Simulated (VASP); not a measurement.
A run of VASP 6.6.1:

The input INCAR:

```
SYSTEM = Au
PREC = Accurate
ENCUT = 520
EDIFF = 1E-6
ISMEAR = 1
SIGMA = 0.1
LREAL = .FALSE.
LASPH = .TRUE.
NELM = 60
ALGO = Normal
ISIF = 2
LWAVE = .FALSE.
LCHARG = .FALSE.
ICORELEVEL = 2
CLNT = 1
CLN = 4
CLL = 3
CLZ = 1
NELECT = 89.0
KPAR = 4
```

The input KPOINTS:

```
Automatic mesh
0
G
  7 7 7
  0 0 0
```

The input POSCAR:

```
Au
1.0
    0.0000000000      4.0700000000      4.0700000000
    4.0700000000      0.0000000000      4.0700000000
    4.0700000000      4.0700000000      0.0000000000
Au Au
1 7
Direct
    0.0000000000      0.0000000000      0.0000000000
    0.0000000000      0.0000000000      0.5000000000
    0.0000000000      0.5000000000      0.0000000000
    0.0000000000      0.5000000000      0.5000000000
    0.5000000000      0.0000000000      0.0000000000
    0.5000000000      0.0000000000      0.5000000000
    0.5000000000      0.5000000000      0.0000000000
    0.5000000000      0.5000000000      0.5000000000
```

Potentials or basis: VASP PAW LDA potentials, release 64 (Au).

The run is started by

```bash
$ cat potpaw_LDA.64/Au/POTCAR potpaw_LDA.64/Au/POTCAR > POTCAR
$ mpirun -np 4 vasp_std > vasp.out
```

Hardware: 4 MPI ranks on Intel(R) Xeon(R) Platinum 8259CL CPU @ 2.50GHz (Skylake/Cascade Lake), with other jobs on the host.

Q: How long does it take, and how much memory?

A: Run time: 41 s on 4 MPI ranks on Intel(R) Xeon(R) Platinum 8259CL CPU @ 2.50GHz (Skylake/Cascade Lake), on a shared host, peak memory 0.32 GiB a rank. Counts: scf iterations 13, k points 20.
